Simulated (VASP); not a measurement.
# TaRu (Cmmm) in VASP: single point with r2SCAN

Aim: the single point of TaRu with r2SCAN.

Program: VASP 6.6.1. These are calculated values, not measurements. Logs are shortened: lines on timing, memory, paths and dates and some standing lists are left out, and cuts for length are marked.

**1. The cell of the first run**

Symmetry: Cmmm, No. 65, orthorhombic system. Conventional cell: a = 3.308 Å, b = 4.683 Å, c = 4.162 Å, α = 90.00°, β = 90.00°, γ = 90.00°. Within 3.5 Å of Ta (site symmetry mmm) lie 8 Ru at 2.66 to 3.13 Å and 6 Ta at 2.87 to 3.31 Å. Within 3.5 Å of Ru (site symmetry mmm) lie 8 Ta at 2.66 to 3.13 Å and 6 Ru at 2.87 to 3.31 Å.

**2. Single point, r2SCAN**

The input, POSCAR:

```
TaRu
1.0
    1.6541220000     -2.3416130000      0.0000000000
    1.6541220000      2.3416130000      0.0000000000
    0.0000000000      0.0000000000      4.1624230000
Ta Ru
1 1
Direct
    0.5000000000      0.5000000000      0.5000000000
    0.0000000000      0.0000000000      0.0000000000
```

The input, INCAR.step1:

```
SYSTEM = TaRu
ALGO = Normal ; EDIFF = 1E-5
ENCUT = 660 ; GGA = PE
GGA_COMPAT = .FALSE. ; ISMEAR = 0
LASPH = .TRUE. ; LCHARG = .FALSE.
LREAL = .FALSE. ; LWAVE = .TRUE.
NBANDS = 22 ; NELM = 120
PREC = Accurate ; SIGMA = 0.15
```

The input, INCAR.step2:

```
SYSTEM = TaRu
ALGO = Normal ; EDIFF = 1E-6
ENCUT = 660 ; GGA_COMPAT = .FALSE.
ISIF = 2 ; ISMEAR = 0
ISTART = 1 ; LASPH = .TRUE.
LCHARG = .FALSE. ; LMIXTAU = .TRUE.
LREAL = .FALSE. ; LWAVE = .FALSE.
METAGGA = R2SCAN ; NBANDS = 22
NELM = 120 ; PREC = Accurate
SIGMA = 0.15
```

The input, KPOINTS:

```
k-points
0
G
  18 18 12
  0 0 0
```

Potentials or basis: VASP PAW PBE potentials, release 64 (Ta_sv_GW, Ru_sv).

The run is started by

```
> cat potpaw_PBE.64/Ta_sv_GW/POTCAR potpaw_PBE.64/Ru_sv/POTCAR > POTCAR
> cp INCAR.step1 INCAR
> mpirun -np 1 vasp_std > vasp.out
> cp INCAR.step2 INCAR
> mpirun -np 1 vasp_std > vasp.out
```

OUTCAR:

```text
SYSTEM = TaRu
   EDIFF = 1E-6
   ENCUT = 660
   ISIF = 2
   ISMEAR = 0
   ISTART = 1
   LASPH = .TRUE.
   LREAL = .FALSE.
   METAGGA = R2SCAN
   NELM = 120
   PREC = Accurate

 ion  position               nearest neighbor table
   1  0.500  0.500  0.500-   2 2.66   2 2.66   2 2.66   2 2.66
   2  0.000  0.000  0.000-   1 2.66   1 2.66   1 2.66   1 2.66

  LATTYP: Found a base centered orthorhombic cell.
 ALAT       =     3.3082440000
 B/A-ratio  =     1.4156229105
 C/A-ratio  =     1.2581970979

  Lattice vectors:

 A1 = (   1.6541220000,  -2.3416130000,   0.0000000000)
 A2 = (   1.6541220000,   2.3416130000,   0.0000000000)
 A3 = (   0.0000000000,   0.0000000000,   4.1624230000)

Analysis of symmetry for initial positions (statically):
=====================================================================
 Subroutine PRICEL returns:
 Original cell was already a primitive cell.

 Routine SETGRP: Setting up the symmetry group for a
 base centered orthorhombic supercell.

 Subroutine GETGRP returns: Found  8 space group operations
 (whereof  8 operations were pure point group operations)
 out of a pool of  8 trial point group operations.

The static configuration has the point symmetry D_2h.

Analysis of symmetry for dynamics (positions and initial velocities):
=====================================================================
 Subroutine PRICEL returns:
 Original cell was already a primitive cell.

 Routine SETGRP: Setting up the symmetry group for a
 base centered orthorhombic supercell.

 Subroutine GETGRP returns: Found  8 space group operations
 (whereof  8 operations were pure point group operations)
 out of a pool of  8 trial point group operations.

The dynamic configuration has the point symmetry D_2h.

 Subroutine INISYM returns: Found  8 space group operations
 (whereof  8 operations are pure point group operations),
 and found     1 'primitive' translations

----------------------------------------------------------------------------------------

                                     Primitive cell

  volume of cell :      32.2447

  direct lattice vectors                    reciprocal lattice vectors
     1.654122000 -2.341613000  0.000000000     0.302275165 -0.213528025  0.000000000
     1.654122000  2.341613000  0.000000000     0.302275165  0.213528025  0.000000000
     0.000000000  0.000000000  4.162423000     0.000000000  0.000000000  0.240244684

  length of vectors
     2.866927106  2.866927106  4.162423000     0.370087142  0.370087142  0.240244684

  position of ions in fractional coordinates (direct lattice)
     0.500000000  0.500000000  0.500000000
     0.000000000  0.000000000  0.000000000

  ion indices of the primitive-cell ions
   primitive index   ion index
                 1           1
                 2           2

----------------------------------------------------------------------------------------

 KPOINTS: k-points

Automatic generation of k-mesh.
 Grid dimensions read from file:
 generate k-points for:   18   18   12

 Generating k-lattice:

  Cartesian coordinates                     Fractional coordinates (reciprocal lattice)
     0.016793065 -0.011862668  0.000000000     0.055555556  0.000000000  0.000000000
     0.016793065  0.011862668  0.000000000     0.000000000  0.055555556  0.000000000
     0.000000000  0.000000000  0.020020390     0.000000000  0.000000000  0.083333333

  Length of vectors
     0.020560397  0.020560397  0.020020390

  Shift w.r.t. Gamma in fractional coordinates (k-lattice)
     0.000000000  0.000000000  0.000000000

 Subroutine IBZKPT returns following result:
 ===========================================

 Found    637 irreducible k-points:

 Following reciprocal coordinates:
            Coordinates               Weight
  0.000000  0.000000  0.000000      1.000000
  0.055556 -0.000000  0.000000      4.000000
  0.111111 -0.000000  0.000000      4.000000
  0.166667 -0.000000  0.000000      4.000000
  0.222222  0.000000  0.000000      4.000000
  0.277778 -0.000000  0.000000      4.000000
[... 16 lines left out ...]
 -0.277778  0.055556  0.000000      4.000000
 -0.222222  0.055556  0.000000      4.000000
 [... further k-points ...]
   k-points           NKPTS =    637   k-points in BZ     NKDIM =    637   number of bands    NBANDS=     22
   number of dos      NEDOS =    301   number of ions     NIONS =      2
   total plane-waves  NPLWV =  20736
   dimension x,y,z NGX =    24 NGY =   24 NGZ =   36
   dimension x,y,z NGXF=    48 NGYF=   48 NGZF=   72
   ions per type =               1   1
   NGX,Y,Z   is equivalent  to a cutoff of  13.92, 13.92, 14.38 a.u.
   NGXF,Y,Z  is equivalent  to a cutoff of  27.83, 27.83, 28.76 a.u.
 SYSTEM =  TaRu
   PREC   = accura    normal or accurate (medium, high low for compatibility)
   ISTART =      1    job   : 0-new  1-cont  2-samecut
   ICHARG =      0    charge: 1-file 2-atom 10-const
   ISPIN  =      1    spin polarized calculation?
   LNONCOLLINEAR =      F non collinear calculations
   LSORBIT =      F    spin-orbit coupling
   LASPH  =      T    aspherical Exc in radial PAW
   ENCUT  =  660.0 eV  48.51 Ry    6.96 a.u.   6.01  6.01  8.72*2*pi/ulx,y,z
   NELM   =    120;   NELMIN=  2; NELMDL=  0     # of ELM steps
   EDIFF  = 0.1E-05   stopping-criterion for ELM
   LREAL  =      F    real-space projection
   EDIFFG = 0.1E-04   stopping-criterion for IOM
   NSW    =      0    number of steps for IOM
   IBRION =     -1    ionic relax: 0-MD 1-quasi-New 2-CG
   NFREE  =      0    steps in history (QN), initial steepest desc. (CG)
   ISIF   =      2    stress and relaxation
   ISYM   =      2    0-nonsym 1-usesym 2-fastsym
   POTIM  = 0.5000    time-step for ionic-motion
   TEBEG  =    0.0;   TEEND  =   0.0 temperature during run
   PSTRESS=    0.0 pullay stress
   NELECT =      29.0000    total number of electrons
   NUPDOWN=      -1.0000    fix difference up-down
   EMIN   =  10.00;   EMAX   =-10.00  energy-range for DOS
   EFERMI =   0.00;   METHOD = LEGACY
   ISMEAR =     0;   SIGMA  =   0.15  broadening in eV -4-tet -1-fermi 0-gaus
   EFERMI_NEDOS =   21; number of points for ismear=-14 and -15
   IALGO  =     38    algorithm
   IMIX   =      4    mixing-type and parameters
     AMIX     =   0.40;   BMIX     =  1.00
     AMIX_MAG =   1.60;   BMIX_MAG =  1.00
  volume/ion in A,a.u.               =      16.12       108.80
  Fermi-wavevector in a.u.,A,eV,Ry     =   1.580233  2.986208 33.975615  2.497137
  Thomas-Fermi vector in A             =   2.680492
   LORBIT       =      0    0 simple, 1 ext, 2 COOP (PROOUT), +10 PAW based schemes
   METAGGA = R2SCAN    functional components
   LHFCALC =     F    Hartree Fock is set to
   AEXX    =    0.0000 exact exchange contribution
   IVDW    =     0    specifies the selected vdW correction
   LEPSILON=     F    determine dielectric tensor
   LRPA    =     F    only Hartree local field effects (RPA)
 non-spin polarized calculation
 Gauss-broadening in eV      SIGMA  =   0.15
  energy-cutoff  :      660.00
  volume of cell :       32.24
 maximum number of plane-waves:      1264
   NGX = 13   NGY = 13   NGZ = 17

 number of electron      29.0000001 magnetization

 Free energy of the ion-electron system (eV)
  ---------------------------------------------------
  ext. energy  EPLUGINS =         0.00000000
  ---------------------------------------------------
  free energy    TOTEN  =       -76.87228584 eV

  energy without entropy =      -76.84809662  energy(sigma->0) =      -76.86019123

 E-fermi :  12.3922     XC(G=0): -14.5977

 val. band max:       12.3890901952   @ k =   0.3333   0.1111   0.0000
 cond. band min:      12.3944596915   @ k =   0.3889   0.2778   0.0833
 fundamental gap:      0.0053694963
 Fermi energy:        12.3921714617

 k-point     1 :       0.0000    0.0000    0.0000
  band No.  band energies     occupation
      1     -62.4715      2.00000
      2     -57.6123      2.00000
      3     -31.8178      2.00000
      4     -31.5781      2.00000
      5     -31.4007      2.00000
      6     -23.3920      2.00000
[... 14 lines left out ...]
     21      23.9835      0.00000
     22      25.5890      0.00000

 k-point     2 :       0.0556   -0.0000    0.0000
  band No.  band energies     occupation
      1     -62.4704      2.00000
      2     -57.6106      2.00000
      3     -31.8158      2.00000
      4     -31.5827      2.00000
      5     -31.4065      2.00000
      6     -23.3911      2.00000
[... 14 lines left out ...]
     21      24.1520      0.00000
     22      25.4394      0.00000

 k-point     3 :       0.1111   -0.0000    0.0000
  band No.  band energies     occupation
      1     -62.4675      2.00000
      2     -57.6056      2.00000
      3     -31.8098      2.00000
      4     -31.5977      2.00000
      5     -31.4214      2.00000
      6     -23.3886      2.00000
[... 14 lines left out ...]
     21      24.3972      0.00000
     22      25.1839      0.00000

 k-point     4 :       0.1667   -0.0000    0.0000
  band No.  band energies     occupation
      1     -62.4629      2.00000
      2     -57.5980      2.00000
      3     -31.8006      2.00000
      4     -31.6250      2.00000
      5     -31.4398      2.00000
      6     -23.3847      2.00000
[... 14 lines left out ...]
     21      23.8854      0.00000
     22      25.4207      0.00000

 k-point     5 :       0.2222    0.0000    0.0000
  band No.  band energies     occupation
      1     -62.4573      2.00000
      2     -57.5887      2.00000
      3     -31.7892      2.00000
      4     -31.6645      2.00000
      5     -31.4559      2.00000
      6     -23.3799      2.00000
[... 417 lines left out ...]
 k-point    22 :      -0.3333    0.0556    0.0000
  band No.  band energies     occupation
      1     -62.4458      2.00000
      2     -57.5687      2.00000
      3     -31.7690      2.00000
      4     -31.7501      2.00000
      5     -31.4832      2.00000
      6     -23.5392      2.00000
[... 14 lines left out ...]
     21      23.3862      0.00000
     22      24.5336      0.00000

 k-point    23 :      -0.2778    0.0556    0.0000
  band No.  band energies     occupation
      1     -62.4515      2.00000
      2     -57.5781      2.00000
      3     -31.7807      2.00000
      4     -31.7020      2.00000
      5     -31.4758      2.00000
      6     -23.3966      2.00000
[... 14 lines left out ...]
     21      22.5898      0.00000
     22      25.1852      0.00000

 k-point    24 :      -0.2222    0.0556    0.0000
  band No.  band energies     occupation
      1     -62.4574      2.00000
      2     -57.5881      2.00000
      3     -31.7925      2.00000
      4     -31.6550      2.00000
      5     -31.4645      2.00000
      6     -23.3706      2.00000
[... 14 lines left out ...]
     21      23.5406      0.00000
     22      25.7468      0.00000

 [... further k-points ...]
[... 5 lines left out ...]
  --------------------------------------------------------------------------------------
  -------------------------------------------------------------------------------------
  Total       -0.9249471     -1.0571381     -1.3078415      0.0000000      0.0000000      0.0000000
  in kB      -45.9587934    -52.5271008    -64.9840566      0.0000000      0.0000000      0.0000000
  external PRESSURE =     -54.4899836 kB  Pullay stress =       0.0000000 kB

 VOLUME and BASIS-vectors are now :
 -----------------------------------------------------------------------------
  energy-cutoff  :      660.00
  volume of cell :       32.24
      direct lattice vectors                 reciprocal lattice vectors
     1.654122000 -2.341613000  0.000000000     0.302275165 -0.213528025  0.000000000
     1.654122000  2.341613000  0.000000000     0.302275165  0.213528025  0.000000000
     0.000000000  0.000000000  4.162423000     0.000000000  0.000000000  0.240244684

 POSITION                                       TOTAL-FORCE (eV/Angst)
 -----------------------------------------------------------------------------------
      1.65412      0.00000      2.08121        -0.000000      0.000000      0.000000
      0.00000      0.00000      0.00000         0.000000     -0.000000      0.000000
 -----------------------------------------------------------------------------------
    total drift:                                0.000000      0.000000     -0.000000

  FREE ENERGIE OF THE ION-ELECTRON SYSTEM (eV)
  ---------------------------------------------------
  free  energy   TOTEN  =       -76.8722858396 eV

  energy  without entropy=      -76.8480966216  energy(sigma->0) =      -76.86019123
```

Wall time 8.7 min (1 thread of Intel Xeon 6975P-C (Granite Rapids), shared host); peak memory 0.73 GiB.

What came out:

- Free energy: -76.8723 eV
- Pressure: -5.4 GPa
- Band gap on the k mesh: zero (an odd number of electrons rules out a gap without spin polarisation)

Stress tensor (GPa, compression positive):
```
-4.60  0.00  0.00
 0.00 -5.25  0.00
 0.00  0.00 -6.50
```

Levels at points of the mesh, in eV from the Fermi level:
| k point | band 12 | band 13 | band 14 | band 15 | band 16 | band 17 | band 18 | band 19 |
| --- | --- | --- | --- | --- | --- | --- | --- | --- |
| (0.00, 0.00, 0.00) | -2.86 | -1.69 | -0.34 | -0.28 | 1.06 | 2.43 | 3.79 | 4.00 |
| (0.50, 0.00, 0.00) | -2.85 | -1.96 | -1.54 | -0.83 | 0.00 | 3.03 | 3.58 | 4.20 |
| (0.50, 0.50, 0.00) | -4.36 | 0.38 | 1.17 | 1.99 | 3.26 | 4.25 | 5.36 | 6.73 |
| (0.00, 0.00, 0.50) | -2.03 | -1.37 | -1.19 | -0.78 | -0.52 | 0.17 | 2.44 | 2.76 |
| (0.50, 0.00, 0.50) | -3.22 | -0.28 | 0.63 | 0.82 | 1.05 | 2.45 | 3.94 | 4.25 |
| (0.50, 0.50, 0.50) | -3.05 | -2.29 | -1.18 | 0.14 | 1.22 | 1.97 | 6.62 | 6.98 |

Caveat: the cell stands under tension; the PAW data sets were made with another functional, which shifts forces and pressure a little; spin-orbit coupling is left out, which moves the levels of the heavy elements.
